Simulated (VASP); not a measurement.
# CdCu2SnS4 (I-42m) in VASP: further runs

The runs below take CdCu2SnS4 through single point, with PBEsol.

All numbers are computed with VASP 6.6.1; they aren't measurements. Logs are shortened: lines on timing, memory, paths and dates and some standing lists are left out, and cuts for length are marked.

### Step 1. The cell of the first run

It takes space group I-42m (No. 121, tetragonal). Conventional cell: a = 5.581 Å, b = 5.581 Å, c = 10.913 Å, α = 90.00°, β = 90.00°, γ = 90.00°. Sn (site symmetry -42m) has 4 S at 2.44 Å within 3.2 Å. Within 3.4 Å of Cd (site symmetry -42m) lie 4 S at 2.55 Å. Cu (site symmetry -4) has 4 S at 2.31 Å within 3.1 Å. S (site symmetry m) has 2 Cu at 2.31 Å and 1 Sn at 2.44 Å and 1 Cd at 2.55 Å within 3.1 Å.

### Step 2. Single point, PBEsol

File INCAR:

```
SYSTEM = CdCu2SnS4
PREC = Accurate
ENCUT = 520
EDIFF = 1E-6
ISMEAR = -1
SIGMA = 0.05
LREAL = .FALSE.
LASPH = .TRUE.
NELM = 60
ALGO = Normal
ISIF = 2
LWAVE = .FALSE.
LCHARG = .FALSE.
GGA = PS
NBANDS = 46
```

File KPOINTS:

```
Automatic mesh
0
G
  7 7 7
  0 0 0
```

File POSCAR:

```
CdCu2SnS4
1.0
   -2.7903000494      2.7903000494      5.4564966609
    2.7903000494     -2.7903000494      5.4564966609
    2.7903000494      2.7903000494     -5.4564966609
Sn Cd Cu S
1 1 2 4
Direct
    0.5000000000      0.5000000000      0.0000000000
    0.0000000000      0.0000000000      0.0000000000
    0.2500000000      0.7500000000      0.5000000000
    0.7500000000      0.2500000000      0.5000000000
    0.1181800000      0.1181800000      0.5167860000
    0.6013940000      0.6013940000      0.4832140000
    0.8818200000      0.3986060000      0.0000000000
    0.3986060000      0.8818200000      0.0000000000
```

Potentials or basis: VASP PAW PBE potentials, release 64 (Sn_d, Cd, Cu, S).

On the command line:

```console
$ cat potpaw_PBE.64/Sn_d/POTCAR potpaw_PBE.64/Cd/POTCAR potpaw_PBE.64/Cu/POTCAR potpaw_PBE.64/S/POTCAR > POTCAR
$ mpirun -np 1 vasp_std > vasp.out
```

OUTCAR:

```text
SYSTEM = CdCu2SnS4
   PREC = Accurate
   ENCUT = 520
   EDIFF = 1E-6
   ISMEAR = -1
   LREAL = .FALSE.
   LASPH = .TRUE.
   NELM = 60
   ISIF = 2
   GGA = PS

 ion  position               nearest neighbor table
   1  0.500  0.500  0.000-   5 2.44   6 2.44   7 2.44   8 2.44
   2  0.000  0.000  0.000-   5 2.55   7 2.55   8 2.55   6 2.55
   3  0.250  0.750  0.500-   5 2.31   6 2.31   8 2.31   7 2.31
   4  0.750  0.250  0.500-   5 2.31   6 2.31   7 2.31   8 2.31
   5  0.118  0.118  0.517-   3 2.31   4 2.31   1 2.44   2 2.55
   6  0.601  0.601  0.483-   3 2.31   4 2.31   1 2.44   2 2.55
   7  0.882  0.399  0.000-   3 2.31   4 2.31   1 2.44   2 2.55
   8  0.399  0.882  0.000-   4 2.31   3 2.31   1 2.44   2 2.55

  LATTYP: Found a body centered tetragonal cell.
 ALAT       =     5.5806000988
 C/A-ratio  =     1.9555232643

  Lattice vectors:

 A1 = (  -2.7903000494,   2.7903000494,   5.4564966609)
 A2 = (   2.7903000494,  -2.7903000494,   5.4564966609)
 A3 = (   2.7903000494,   2.7903000494,  -5.4564966609)

Analysis of symmetry for initial positions (statically):
=====================================================================
 Subroutine PRICEL returns:
 Original cell was already a primitive cell.

 Routine SETGRP: Setting up the symmetry group for a
 body centered tetragonal supercell.

 Subroutine GETGRP returns: Found  8 space group operations
 (whereof  8 operations were pure point group operations)
 out of a pool of 16 trial point group operations.

The static configuration has the point symmetry D_2d.

Analysis of symmetry for dynamics (positions and initial velocities):
=====================================================================
 Subroutine PRICEL returns:
 Original cell was already a primitive cell.

 Routine SETGRP: Setting up the symmetry group for a
 body centered tetragonal supercell.

 Subroutine GETGRP returns: Found  8 space group operations
 (whereof  8 operations were pure point group operations)
 out of a pool of 16 trial point group operations.

The dynamic configuration has the point symmetry D_2d.

 Subroutine INISYM returns: Found  8 space group operations
 (whereof  8 operations are pure point group operations),
 and found     1 'primitive' translations

----------------------------------------------------------------------------------------

                                     Primitive cell

  volume of cell :     169.9322

  direct lattice vectors                    reciprocal lattice vectors
    -2.790300049  2.790300049  5.456496661     0.000000000  0.179192198  0.091633887
     2.790300049 -2.790300049  5.456496661     0.179192198  0.000000000  0.091633887
     2.790300049  2.790300049 -5.456496661     0.179192198  0.179192198  0.000000000

  length of vectors
     6.733862528  6.733862528  6.733862528     0.201262548  0.201262548  0.253416037

  position of ions in fractional coordinates (direct lattice)
     0.500000000  0.500000000  0.000000000
     0.000000000  0.000000000  0.000000000
     0.250000000  0.750000000  0.500000000
     0.750000000  0.250000000  0.500000000
     0.118180000  0.118180000  0.516786000
     0.601394000  0.601394000  0.483214000
     0.881820000  0.398606000  0.000000000
     0.398606000  0.881820000  0.000000000

  ion indices of the primitive-cell ions
   primitive index   ion index
                 1           1
                 2           2
                 3           3
                 4           4
                 5           5
                 6           6
                 7           7
                 8           8

----------------------------------------------------------------------------------------

 KPOINTS: Automatic mesh

Automatic generation of k-mesh.
 Grid dimensions read from file:
 generate k-points for:    7    7    7

 Generating k-lattice:

  Cartesian coordinates                     Fractional coordinates (reciprocal lattice)
     0.000000000  0.025598885  0.013090555     0.142857143  0.000000000  0.000000000
     0.025598885  0.000000000  0.013090555     0.000000000  0.142857143  0.000000000
     0.025598885  0.025598885  0.000000000     0.000000000  0.000000000  0.142857143

  Length of vectors
     0.028751793  0.028751793  0.036202291

  Shift w.r.t. Gamma in fractional coordinates (k-lattice)
     0.000000000  0.000000000  0.000000000

 Subroutine IBZKPT returns following result:
 ===========================================

 Found     40 irreducible k-points:

 Following reciprocal coordinates:
            Coordinates               Weight
  0.000000  0.000000  0.000000      1.000000
  0.142857  0.000000 -0.000000      8.000000
  0.285714  0.000000  0.000000      8.000000
  0.428571  0.000000 -0.000000      8.000000
  0.142857  0.142857 -0.000000      8.000000
  0.285714  0.142857 -0.000000     16.000000
[... 16 lines left out ...]
 -0.142857  0.285714  0.142857      8.000000
 -0.428571  0.428571  0.142857      8.000000
 [... further k-points ...]
   k-points           NKPTS =     40   k-points in BZ     NKDIM =     40   number of bands    NBANDS=     46
   number of dos      NEDOS =    301   number of ions     NIONS =      8
   total plane-waves  NPLWV = 125000
   dimension x,y,z NGX =    50 NGY =   50 NGZ =   50
   dimension x,y,z NGXF=   100 NGYF=  100 NGZF=  100
   ions per type =               1   1   2   4
   NGX,Y,Z   is equivalent  to a cutoff of  12.34, 12.34, 12.34 a.u.
   NGXF,Y,Z  is equivalent  to a cutoff of  24.69, 24.69, 24.69 a.u.
 SYSTEM =  CdCu2SnS4
   PREC   = accura    normal or accurate (medium, high low for compatibility)
   ISTART =      0    job   : 0-new  1-cont  2-samecut
   ICHARG =      2    charge: 1-file 2-atom 10-const
   ISPIN  =      1    spin polarized calculation?
   LNONCOLLINEAR =      F non collinear calculations
   LSORBIT =      F    spin-orbit coupling
   LASPH  =      T    aspherical Exc in radial PAW
   ENCUT  =  520.0 eV  38.22 Ry    6.18 a.u.  12.52 12.52 12.52*2*pi/ulx,y,z
   NELM   =     60;   NELMIN=  2; NELMDL= -5     # of ELM steps
   EDIFF  = 0.1E-05   stopping-criterion for ELM
   LREAL  =      F    real-space projection
[... 7 lines left out ...]
   TEBEG  =    0.0;   TEEND  =   0.0 temperature during run
   PSTRESS=    0.0 pullay stress
   NELECT =      72.0000    total number of electrons
   NUPDOWN=      -1.0000    fix difference up-down
   EMIN   =  10.00;   EMAX   =-10.00  energy-range for DOS
   EFERMI =   0.00;   METHOD = LEGACY
   ISMEAR =    -1;   SIGMA  =   0.05  broadening in eV -4-tet -1-fermi 0-gaus
   EFERMI_NEDOS =   21; number of points for ismear=-14 and -15
   IALGO  =     38    algorithm
   IMIX   =      4    mixing-type and parameters
     AMIX     =   0.40;   BMIX     =  1.00
     AMIX_MAG =   1.60;   BMIX_MAG =  1.00
  volume/ion in A,a.u.               =      21.24       143.34
  Fermi-wavevector in a.u.,A,eV,Ry     =   1.229590  2.323589 20.570544  1.511892
  Thomas-Fermi vector in A             =   2.364472
   LORBIT       =      0    0 simple, 1 ext, 2 COOP (PROOUT), +10 PAW based schemes
   GGA     = PS    functional components
   LHFCALC =     F    Hartree Fock is set to
   AEXX    =    0.0000 exact exchange contribution
   IVDW    =     0    specifies the selected vdW correction
   LEPSILON=     F    determine dielectric tensor
   LRPA    =     F    only Hartree local field effects (RPA)
 non-spin polarized calculation
  energy-cutoff  :      520.00
  volume of cell :      169.93
 maximum number of plane-waves:      4621
 NGX is ok and might be reduce to    50
   NGX = 25   NGY = 25   NGZ = 25

 number of electron      71.9999999 magnetization

 Free energy of the ion-electron system (eV)
  ---------------------------------------------------
  ext. energy  EPLUGINS =         0.00000000
  ---------------------------------------------------
  free energy    TOTEN  =       -35.00530014 eV

  energy without entropy =      -35.00397724  energy(sigma->0) =      -35.00463869

 E-fermi :   4.5445     XC(G=0):  -9.8822

 val. band max:        4.4477264416   @ k =   0.0000   0.0000   0.0000
 cond. band min:       5.0867993650   @ k =   0.1429   0.0000  -0.0000
 fundamental gap:      0.6390729234
 Fermi energy:         4.5444624233

 k-point     1 :       0.0000    0.0000    0.0000
  band No.  band energies     occupation
      1     -17.6408      2.00000
      2     -17.6408      2.00000
      3     -17.6348      2.00000
      4     -17.5644      2.00000
      5     -17.5521      2.00000
      6      -9.8682      2.00000
[... 38 lines left out ...]
     45       9.5067      0.00000
     46      10.9993      0.00000

 k-point     2 :       0.1429    0.0000   -0.0000
  band No.  band energies     occupation
      1     -17.6408      2.00000
      2     -17.6408      2.00000
      3     -17.6348      2.00000
      4     -17.5643      2.00000
      5     -17.5521      2.00000
      6      -9.8087      2.00000
[... 38 lines left out ...]
     45       9.6994      0.00000
     46      10.4158      0.00000

 k-point     3 :       0.2857    0.0000    0.0000
  band No.  band energies     occupation
      1     -17.6409      2.00000
      2     -17.6407      2.00000
      3     -17.6349      2.00000
      4     -17.5642      2.00000
      5     -17.5520      2.00000
      6      -9.6453      2.00000
[... 38 lines left out ...]
     45      10.1196      0.00000
     46      10.2950      0.00000

 k-point     4 :       0.4286    0.0000   -0.0000
  band No.  band energies     occupation
      1     -17.6410      2.00000
      2     -17.6407      2.00000
      3     -17.6350      2.00000
      4     -17.5640      2.00000
      5     -17.5519      2.00000
      6      -9.4463      2.00000
[... 920 lines left out ...]
     45      10.1490      0.00000
     46      10.6463      0.00000

 k-point    23 :      -0.1429    0.2857    0.1429
  band No.  band energies     occupation
      1     -17.6410      2.00000
      2     -17.6407      2.00000
      3     -17.6350      2.00000
      4     -17.5640      2.00000
      5     -17.5519      2.00000
      6      -9.5000      2.00000
[... 38 lines left out ...]
     45      10.1432      0.00000
     46      10.2280      0.00000

 k-point    24 :      -0.4286    0.4286    0.1429
  band No.  band energies     occupation
      1     -17.6411      2.00000
      2     -17.6408      2.00000
      3     -17.6352      2.00000
      4     -17.5638      2.00000
      5     -17.5518      2.00000
      6      -9.2779      2.00000
[... 38 lines left out ...]
     45       9.8409      0.00000
     46      10.2054      0.00000

 [... further k-points ...]

------------------------ aborting loop because EDIFF is reached ----------------------------------------

  FORCE on cell =-STRESS in cart. coord.  units (eV):
  Direction    XX          YY          ZZ          XY          YZ          ZX
  --------------------------------------------------------------------------------------
  -------------------------------------------------------------------------------------
  Total       -1.6413590     -1.6413590     -1.4936058      0.0000000      0.0000000      0.0000000
  in kB      -15.4752784    -15.4752784    -14.0822119      0.0000000      0.0000000      0.0000000
  external PRESSURE =     -15.0109229 kB  Pullay stress =       0.0000000 kB

 VOLUME and BASIS-vectors are now :
 -----------------------------------------------------------------------------
  energy-cutoff  :      520.00
  volume of cell :      169.93
      direct lattice vectors                 reciprocal lattice vectors
    -2.790300049  2.790300049  5.456496661     0.000000000  0.179192198  0.091633887
     2.790300049 -2.790300049  5.456496661     0.179192198  0.000000000  0.091633887
     2.790300049  2.790300049 -5.456496661     0.179192198  0.179192198  0.000000000

 POSITION                                       TOTAL-FORCE (eV/Angst)
 -----------------------------------------------------------------------------------
      0.00000      0.00000      5.45650         0.000000      0.000000      0.000000
      0.00000      0.00000      0.00000         0.000000      0.000000     -0.000000
      2.79030     -0.00000      2.72825         0.000000      0.000000      0.000000
     -0.00000      2.79030      2.72825         0.000000      0.000000     -0.000000
      1.44199      1.44199     -1.53014        -0.076408     -0.076408     -0.107820
      1.34831      1.34831      3.92635         0.076408      0.076408     -0.107820
     -1.34831      1.34831      6.98664        -0.076408      0.076408      0.107820
      1.34831     -1.34831      6.98664         0.076408     -0.076408      0.107820
 -----------------------------------------------------------------------------------
    total drift:                                0.000004      0.000004      0.000008

  FREE ENERGIE OF THE ION-ELECTRON SYSTEM (eV)
  ---------------------------------------------------
  free  energy   TOTEN  =       -35.0053001425 eV

  energy  without entropy=      -35.0039772355  energy(sigma->0) =      -35.00463869
```

It took 13 min on 1 thread of Intel Xeon 8259CL, shared host; peak memory 0.55 GiB.

What came out:

| Item | Value |
| --- | --- |
| Free energy | -35.0053 eV |
| Pressure | -1.5 GPa |
| Largest force | 0.153 eV/Å |
| Band gap on the k mesh | 0.02 eV |

Forces in eV/Å, atoms in the order of the input:
```
Sn   0.000  0.000  0.000
Cd   0.000  0.000  0.000
Cu   0.000  0.000  0.000
Cu   0.000  0.000  0.000
S   -0.076 -0.076 -0.108
S    0.076  0.076 -0.108
S   -0.076  0.076  0.108
S    0.076 -0.076  0.108
```

Stress tensor (GPa, compression positive):
```
-1.55  0.00  0.00
 0.00 -1.55  0.00
 0.00  0.00 -1.41
```

Caveat: the smearing spreads over this small gap; semilocal functionals underestimate gaps, and a narrow one can read as zero; the PAW data sets were made with another functional, which shifts forces and pressure a little; spin-orbit coupling is left out, which moves the levels of the heavy elements.

### Step 3. Single point, PBEsol

This run uses another cell than the first one, of 21.68 Å³/atom.

File INCAR:

```
ALGO = Normal
EDIFF = 1E-6
ENCUT = 520
GGA = PS
ISIF = 2
ISMEAR = -1
LASPH = T
LCHARG = F
LREAL = F
LWAVE = F
NBANDS = 46
NELM = 60
PREC = Accurate
SIGMA = 0.05
```

File KPOINTS:

```
k-points
0
Gamma
  7 7 7
```

POSCAR, as its differences from that of step 2:

```diff
@@ -2,5 +2,5 @@
 1.0
-   -2.7903000494      2.7903000494      5.4564966609
-    2.7903000494     -2.7903000494      5.4564966609
-    2.7903000494      2.7903000494     -5.4564966609
+   -2.8091540000      2.8091540000      5.4933660000
+    2.8091540000     -2.8091540000      5.4933660000
+    2.8091540000      2.8091540000     -5.4933660000
 Sn Cd Cu S
```

Potentials or basis: VASP PAW PBE potentials, release 64 (Sn_d, Cd, Cu, S).

On the command line:

```console
$ cat potpaw_PBE.64/Sn_d/POTCAR potpaw_PBE.64/Cd/POTCAR potpaw_PBE.64/Cu/POTCAR potpaw_PBE.64/S/POTCAR > POTCAR
$ mpirun -np 1 vasp_std > vasp.out
```

Run time: 13 min. Hardware: 1 thread of Intel Xeon 8259CL, shared host; peak memory 0.55 GiB.

The run converged. Its results:

- Free energy: -34.9591 eV
- Pressure: -2.8 GPa
- Largest force: 0.106 eV/Å
- Band gap on the k mesh: 0.01 eV

Forces in eV/Å, atoms in the order of the input:
```
Sn   0.000  0.000  0.000
Cd   0.000  0.000  0.000
Cu   0.000  0.000  0.000
Cu   0.000  0.000  0.000
S   -0.055 -0.055 -0.072
S    0.055  0.055 -0.072
S   -0.055  0.055  0.072
S    0.055 -0.055  0.072
```

Stress tensor (GPa, compression positive):
```
-2.86  0.00  0.00
 0.00 -2.86  0.00
 0.00  0.00 -2.73
```

Levels at points of the mesh, in eV from the valence-band top:
```
           k point  band 32  band 33  band 34  band 35  band 36  band 37  band 38  band 39  band 40  band 41
(0.00, 0.00, 0.00)    -1.47    -1.46    -0.10     0.00     0.00     0.01     2.05     2.98     3.42     3.58
```

Caveat: the smearing spreads over this small gap; semilocal functionals underestimate gaps, and a narrow one can read as zero; the PAW data sets were made with another functional, which shifts forces and pressure a little; spin-orbit coupling is left out, which moves the levels of the heavy elements.

The gap in the log of VASP goes by the Fermi energy; the results here count the filled bands.